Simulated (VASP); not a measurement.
**PW: relaxation of shape and atoms at fixed volume with PBEsol**

PW:

```
CELL_PARAMETERS angstrom
5.80782 0.00000 0.00000
0.00000 3.30238 0.00000
0.00000 0.00000 6.31289
ATOMIC_POSITIONS crystal
P 0.81499 0.75000 0.56645
P 0.18501 0.25000 0.43355
P 0.68501 0.25000 0.06645
P 0.31499 0.75000 0.93355
W 0.98649 0.75000 0.18792
W 0.01351 0.25000 0.81208
W 0.51351 0.25000 0.68792
W 0.48649 0.75000 0.31208
```

| Quantity | Value |
| --- | --- |
| Program | VASP 6.6.1 |
| Task | relaxation of shape and atoms at fixed volume |
| Functional | PBEsol |
| Potentials or basis | VASP PAW PBE potentials, release 64 (P, W_sv) |
| Cutoff | 600 eV |
| k mesh | 6 × 12 × 6 |
| Occupations | gaussian, width 0.1 eV |
| Spin | no spin polarisation |
| Dipole correction | no |
| Further INCAR settings | ALGO = Fast; EDIFF = 1e-06; IBRION = 2; EDIFFG = -0.01; NSW = 50; ISIF = 4 |

```
Energy gained by relaxing    : 1.1 meV/atom
Ionic steps                  : 6
Pressure after relaxing      : -11.6 GPa
Largest force after relaxing : 0.008 eV/Å
Band gap on the k mesh       : zero (bands 38 and 39 overlap by 1.46 eV)
```

Forces on the atoms (eV/Å):
```
P   -0.007  0.000 -0.004
P    0.007  0.000  0.004
P    0.007  0.000 -0.004
P   -0.007  0.000  0.004
W    0.005  0.000  0.003
W   -0.005  0.000 -0.003
W   -0.005  0.000  0.003
W    0.005  0.000 -0.003
```

Step by step:
```tsv
step	energy change (eV)	largest force (eV/Å)	pressure (GPa)	volume (Å³)
1	0.0000	0.1560	-12.44	121.08
2	-0.0060	0.0940	-11.97	121.08
3	-0.0064	0.0835	-11.82	121.08
4	-0.0082	0.0221	-11.70	121.08
5	-0.0083	0.0184	-11.64	121.08
6	-0.0084	0.0084	-11.64	121.08
```

Final structure:
```
P W
1.0
     5.81522    0.00000    0.00000
     0.00000    3.31531    0.00000
     0.00000    0.00000    6.28027
P W
4 4
Direct
  0.81227 0.75000 0.56789
  0.18773 0.25000 0.43211
  0.68773 0.25000 0.06789
  0.31227 0.75000 0.93211
  0.98609 0.75000 0.18756
  0.01391 0.25000 0.81244
  0.51391 0.25000 0.68756
  0.48609 0.75000 0.31244
```

Levels at points of the mesh, in eV from the Fermi level:
```tsv
k point	band 34	band 35	band 36	band 37	band 38	band 39	band 40	band 41	band 42	band 43
(0.00, 0.00, 0.00)	-1.34	-1.16	-0.88	-0.80	-0.74	-0.53	0.49	0.64	1.16	1.39
(0.50, 0.00, 0.00)	-2.60	-1.11	-1.11	-0.61	-0.61	0.35	0.35	1.28	1.28	1.69
(0.00, 0.50, 0.00)	-2.47	-2.29	-2.29	-0.30	-0.30	-0.06	-0.06	1.78	1.78	2.33
(0.50, 0.50, 0.00)	-2.47	-2.47	-2.47	0.93	0.93	0.93	0.93	2.04	2.04	2.04
(0.00, 0.00, 0.50)	-2.23	-1.56	-1.56	-1.33	-1.33	0.15	0.15	0.78	0.78	2.28
(0.50, 0.00, 0.50)	-2.82	-1.32	-1.32	-0.89	-0.89	0.44	0.44	0.68	0.68	1.90
(0.00, 0.50, 0.50)	-2.72	-1.79	-1.79	-0.25	-0.25	0.46	0.46	1.90	1.90	2.12
(0.50, 0.50, 0.50)	-2.03	-2.03	-2.03	0.41	0.41	0.41	0.41	2.01	2.01	2.01
```

It took 22 min on 4 MPI ranks on Oxide Virtual Turin-like Processor (shared host), peak memory 0.63 GiB a rank.

Caveat: the PAW data sets were made with another functional, which shifts forces and pressure a little; spin-orbit coupling is left out, which moves the levels of the heavy elements.
